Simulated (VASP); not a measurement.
# YAu (Pm-3m) in VASP: a series of runs, part 2 of 3

VASP 6.6.1. The steps go on from the part before.

## Step 3: Single point, PBEsol

This run uses another cell than the first one, of 18.26 Å³/atom.

Contents of INCAR:

```
SYSTEM = YAu
  PREC = Accurate
  ENCUT = 520
  EDIFF = 1E-6
  ISMEAR = 1
  SIGMA = 0.1
  LREAL = .False.
  LASPH = .True.
  NELM = 100
  ALGO = Normal
  ISIF = 2
  LWAVE = .False.
  LCHARG = .False.
  GGA = PS
  NBANDS = 18
```

Contents of KPOINTS:

```
regular mesh
0
Gamma
  7 7 7
  0 0 0
```

Contents of POSCAR:

```
YAu
1.0
    3.3175190596      0.0000000000      0.0000000000
    0.0000000000      3.3175190596      0.0000000000
    0.0000000000      0.0000000000      3.3175190596
Y Au
1 1
Direct
    0.5000000000      0.5000000000      0.5000000000
    0.0000000000      0.0000000000      0.0000000000
```

Potentials or basis: VASP PAW PBE potentials, release 64 (Y_sv, Au).

Run with:

```console
$ cat potpaw_PBE.64/Y_sv/POTCAR potpaw_PBE.64/Au/POTCAR > POTCAR
$ mpirun -np 1 vasp_std > vasp.out
```

OUTCAR:

```text
SYSTEM = YAu
   PREC = Accurate
   ENCUT = 520
   EDIFF = 1E-6
   ISMEAR = 1
   LREAL = .False.
   LASPH = .True.
   NELM = 100
   ISIF = 2
   GGA = PS

 ion  position               nearest neighbor table
   1  0.500  0.500  0.500-   2 2.87   2 2.87   2 2.87   2 2.87   2 2.87   2 2.87   2 2.87   2 2.87

   2  0.000  0.000  0.000-   1 2.87   1 2.87   1 2.87   1 2.87   1 2.87   1 2.87   1 2.87   1 2.87

  LATTYP: Found a simple cubic cell.
 ALAT       =     3.3175190596

  Lattice vectors:

 A1 = (   3.3175190596,   0.0000000000,   0.0000000000)
 A2 = (   0.0000000000,   3.3175190596,   0.0000000000)
 A3 = (   0.0000000000,   0.0000000000,   3.3175190596)

Analysis of symmetry for initial positions (statically):
=====================================================================
 Subroutine PRICEL returns:
 Original cell was already a primitive cell.

 Routine SETGRP: Setting up the symmetry group for a
 simple cubic supercell.

 Subroutine GETGRP returns: Found 48 space group operations
 (whereof 48 operations were pure point group operations)
 out of a pool of 48 trial point group operations.

The static configuration has the point symmetry O_h .

Analysis of symmetry for dynamics (positions and initial velocities):
=====================================================================
 Subroutine PRICEL returns:
 Original cell was already a primitive cell.

 Routine SETGRP: Setting up the symmetry group for a
 simple cubic supercell.

 Subroutine GETGRP returns: Found 48 space group operations
 (whereof 48 operations were pure point group operations)
 out of a pool of 48 trial point group operations.

The dynamic configuration has the point symmetry O_h .

 Subroutine INISYM returns: Found 48 space group operations
 (whereof 48 operations are pure point group operations),
 and found     1 'primitive' translations

----------------------------------------------------------------------------------------

                                     Primitive cell

  volume of cell :      36.5124

  direct lattice vectors                    reciprocal lattice vectors
     3.317519060  0.000000000  0.000000000     0.301430069  0.000000000  0.000000000
     0.000000000  3.317519060  0.000000000     0.000000000  0.301430069  0.000000000
     0.000000000  0.000000000  3.317519060     0.000000000  0.000000000  0.301430069

  length of vectors
     3.317519060  3.317519060  3.317519060     0.301430069  0.301430069  0.301430069

  position of ions in fractional coordinates (direct lattice)
     0.500000000  0.500000000  0.500000000
     0.000000000  0.000000000  0.000000000

  ion indices of the primitive-cell ions
   primitive index   ion index
                 1           1
                 2           2

----------------------------------------------------------------------------------------

 KPOINTS: regular mesh

Automatic generation of k-mesh.
 Grid dimensions read from file:
 generate k-points for:    7    7    7

 Generating k-lattice:

  Cartesian coordinates                     Fractional coordinates (reciprocal lattice)
     0.043061438  0.000000000  0.000000000     0.142857143  0.000000000  0.000000000
     0.000000000  0.043061438  0.000000000     0.000000000  0.142857143  0.000000000
     0.000000000  0.000000000  0.043061438     0.000000000  0.000000000  0.142857143

  Length of vectors
     0.043061438  0.043061438  0.043061438

  Shift w.r.t. Gamma in fractional coordinates (k-lattice)
     0.000000000  0.000000000  0.000000000

 Subroutine IBZKPT returns following result:
 ===========================================

 Found     20 irreducible k-points:

 Following reciprocal coordinates:
            Coordinates               Weight
  0.000000  0.000000  0.000000      1.000000
  0.142857  0.000000  0.000000      6.000000
  0.285714  0.000000  0.000000      6.000000
  0.428571  0.000000  0.000000      6.000000
  0.142857  0.142857  0.000000     12.000000
  0.285714  0.142857  0.000000     24.000000
[... 12 lines left out ...]
  0.428571  0.428571  0.285714     24.000000
  0.428571  0.428571  0.428571      8.000000
   k-points           NKPTS =     20   k-points in BZ     NKDIM =     20   number of bands    NBANDS=     18
   number of dos      NEDOS =    301   number of ions     NIONS =      2
   total plane-waves  NPLWV =  21952
   dimension x,y,z NGX =    28 NGY =   28 NGZ =   28
   dimension x,y,z NGXF=    56 NGYF=   56 NGZF=   56
   ions per type =               1   1
   NGX,Y,Z   is equivalent  to a cutoff of  14.03, 14.03, 14.03 a.u.
   NGXF,Y,Z  is equivalent  to a cutoff of  28.06, 28.06, 28.06 a.u.
 SYSTEM =  YAu
   PREC   = accura    normal or accurate (medium, high low for compatibility)
   ISTART =      0    job   : 0-new  1-cont  2-samecut
   ICHARG =      2    charge: 1-file 2-atom 10-const
   ISPIN  =      1    spin polarized calculation?
   LNONCOLLINEAR =      F non collinear calculations
   LSORBIT =      F    spin-orbit coupling
   LASPH  =      T    aspherical Exc in radial PAW
   ENCUT  =  520.0 eV  38.22 Ry    6.18 a.u.   6.17  6.17  6.17*2*pi/ulx,y,z
   NELM   =    100;   NELMIN=  2; NELMDL= -5     # of ELM steps
   EDIFF  = 0.1E-05   stopping-criterion for ELM
   LREAL  =      F    real-space projection
   EDIFFG = 0.1E-04   stopping-criterion for IOM
   NSW    =      0    number of steps for IOM
   IBRION =     -1    ionic relax: 0-MD 1-quasi-New 2-CG
   NFREE  =      0    steps in history (QN), initial steepest desc. (CG)
   ISIF   =      2    stress and relaxation
   ISYM   =      2    0-nonsym 1-usesym 2-fastsym
   POTIM  = 0.5000    time-step for ionic-motion
   TEBEG  =    0.0;   TEEND  =   0.0 temperature during run
   PSTRESS=    0.0 pullay stress
   NELECT =      22.0000    total number of electrons
   NUPDOWN=      -1.0000    fix difference up-down
   EMIN   =  10.00;   EMAX   =-10.00  energy-range for DOS
   EFERMI =   0.00;   METHOD = LEGACY
   ISMEAR =     1;   SIGMA  =   0.10  broadening in eV -4-tet -1-fermi 0-gaus
   EFERMI_NEDOS =   21; number of points for ismear=-14 and -15
   IALGO  =     38    algorithm
   IMIX   =      4    mixing-type and parameters
     AMIX     =   0.40;   BMIX     =  1.00
     AMIX_MAG =   1.60;   BMIX_MAG =  1.00
  volume/ion in A,a.u.               =      18.26       123.20
  Fermi-wavevector in a.u.,A,eV,Ry     =   1.382724  2.612970 26.013343  1.911927
  Thomas-Fermi vector in A             =   2.507389
   LORBIT       =      0    0 simple, 1 ext, 2 COOP (PROOUT), +10 PAW based schemes
   GGA     = PS    functional components
   LHFCALC =     F    Hartree Fock is set to
   AEXX    =    0.0000 exact exchange contribution
   IVDW    =     0    specifies the selected vdW correction
   LEPSILON=     F    determine dielectric tensor
   LRPA    =     F    only Hartree local field effects (RPA)
 non-spin polarized calculation
 Methfessel and Paxton  Order N= 1 SIGMA  =   0.10
  energy-cutoff  :      520.00
  volume of cell :       36.51
 maximum number of plane-waves:      1021
 NGX is ok and might be reduce to    28
   NGX = 13   NGY = 13   NGZ = 13

 number of electron      22.0000001 magnetization

 Free energy of the ion-electron system (eV)
  ---------------------------------------------------
  ext. energy  EPLUGINS =         0.00000000
  ---------------------------------------------------
  free energy    TOTEN  =       -11.80449019 eV

  energy without entropy =      -11.80278889  energy(sigma->0) =      -11.80392309

 E-fermi :   8.4793     XC(G=0): -12.3082

 val. band max:        8.4702015776   @ k =   0.4286   0.1429   0.0000
 cond. band min:       8.5163170312   @ k =   0.2857   0.0000   0.0000
 fundamental gap:      0.0461154537
 Fermi energy:         8.4792733784

 k-point     1 :       0.0000    0.0000    0.0000
  band No.  band energies     occupation
      1     -33.9728      2.00000
      2     -13.8080      2.00000
      3     -13.8080      2.00000
      4     -13.8080      2.00000
      5      -0.3164      2.00000
      6       1.3302      2.00000
[... 10 lines left out ...]
     17      15.1435      0.00000
     18      15.1435      0.00000
[... 379 lines left out ...]
 k-point    20 :       0.4286    0.4286    0.4286
  band No.  band energies     occupation
      1     -33.7944      2.00000
      2     -14.3499      2.00000
      3     -14.3499      2.00000
      4     -14.3453      2.00000
      5       2.4385      2.00000
      6       2.6257      2.00000
[... 10 lines left out ...]
     17      18.0847      0.00000
     18      18.0847      0.00000

------------------------ aborting loop because EDIFF is reached ----------------------------------------

  FORCE on cell =-STRESS in cart. coord.  units (eV):
  Direction    XX          YY          ZZ          XY          YZ          ZX
  --------------------------------------------------------------------------------------
  -------------------------------------------------------------------------------------
  Total        6.7201321      6.7201321      6.7201321      0.0000000      0.0000000     -0.0000000
  in kB      294.8818977    294.8818977    294.8818977      0.0000000      0.0000000     -0.0000000
  external PRESSURE =     294.8818977 kB  Pullay stress =       0.0000000 kB

 VOLUME and BASIS-vectors are now :
 -----------------------------------------------------------------------------
  energy-cutoff  :      520.00
  volume of cell :       36.51
      direct lattice vectors                 reciprocal lattice vectors
     3.317519060  0.000000000  0.000000000     0.301430069  0.000000000  0.000000000
     0.000000000  3.317519060  0.000000000     0.000000000  0.301430069  0.000000000
     0.000000000  0.000000000  3.317519060     0.000000000  0.000000000  0.301430069

 POSITION                                       TOTAL-FORCE (eV/Angst)
 -----------------------------------------------------------------------------------
      1.65876      1.65876      1.65876         0.000000      0.000000      0.000000
      0.00000      0.00000      0.00000         0.000000      0.000000      0.000000
 -----------------------------------------------------------------------------------
    total drift:                               -0.000000      0.000000      0.000000

  FREE ENERGIE OF THE ION-ELECTRON SYSTEM (eV)
  ---------------------------------------------------
  free  energy   TOTEN  =       -11.8044901900 eV

  energy  without entropy=      -11.8027888852  energy(sigma->0) =      -11.80392309
```

OSZICAR:

```text
N       E                     dE             d eps       ncg     rms          rms(c)
DAV:   1     0.105948375823E+03    0.10595E+03   -0.11417E+04   744   0.120E+03
DAV:   2    -0.833864821696E+01   -0.11429E+03   -0.11085E+03   900   0.270E+02
DAV:   3    -0.126119631315E+02   -0.42733E+01   -0.42265E+01   956   0.426E+01
DAV:   4    -0.127309171922E+02   -0.11895E+00   -0.11875E+00   890   0.572E+00
DAV:   5    -0.127333868354E+02   -0.24696E-02   -0.24694E-02   846   0.711E-01    0.484E+01
DAV:   6    -0.119499035680E+02    0.78348E+00   -0.26108E+00   760   0.123E+01    0.253E+01
DAV:   7    -0.118333387686E+02    0.11656E+00   -0.44826E-01   882   0.506E+00    0.840E+00
DAV:   8    -0.118066539774E+02    0.26685E-01   -0.14262E-01   822   0.303E+00    0.127E+00
DAV:   9    -0.118047118844E+02    0.19421E-02   -0.17616E-02   790   0.102E+00    0.121E+00
DAV:  10    -0.118044796886E+02    0.23220E-03   -0.83293E-04   768   0.227E-01    0.132E-01
DAV:  11    -0.118044924435E+02   -0.12755E-04   -0.76326E-05   794   0.732E-02    0.111E-01
DAV:  12    -0.118044901933E+02    0.22502E-05   -0.84069E-06   800   0.219E-02    0.495E-03
DAV:  13    -0.118044901900E+02    0.32642E-08   -0.34537E-07   452   0.430E-03
   1 F= -.11804490E+02 E0= -.11803923E+02  d E =-.170130E-02
```

stdout:

```text
POSCAR found type information on POSCAR Y Au
 POSCAR found :  2 types and       2 ions
 scaLAPACK will be used
 -----------------------------------------------------------------------------
|                                                                             |
|                                                                             |
|     You enforced a specific xc type in the INCAR file but a different       |
|     I HOPE YOU KNOW WHAT YOU ARE DOING!                                     |
|                                                                             |
 -----------------------------------------------------------------------------

 LDA part: xc-table for (Slater+PW92), standard interpolation
 POSCAR, INCAR and KPOINTS ok, starting setup
 FFT: planning ... GRIDC
 FFT: planning ... GRID_SOFT
 FFT: planning ... GRID
 WAVECAR not read
 entering main loop
```

It took 21 s on 1 thread of Intel Xeon Platinum 8488C (Sapphire Rapids), shared host; peak memory 0.17 GiB.

What came out:

* Free energy: -11.8045 eV
* Pressure: 29.5 GPa
* Band gap on the k mesh: zero (bands 11 and 12 overlap by 3.06 eV)

Levels at points of the mesh, in eV from the Fermi level:
```csv
k point,band 9,band 10,band 11,band 12,band 13,band 14
"(0.00, 0.00, 0.00)",-5.28,-5.28,0.98,0.98,5.54,5.54
```

Caveat: the cell stands under pressure; the PAW data sets were made with another functional, which shifts forces and pressure a little; spin-orbit coupling is left out, which moves the levels of the heavy elements.

(Part 2 of 3 ends here.)
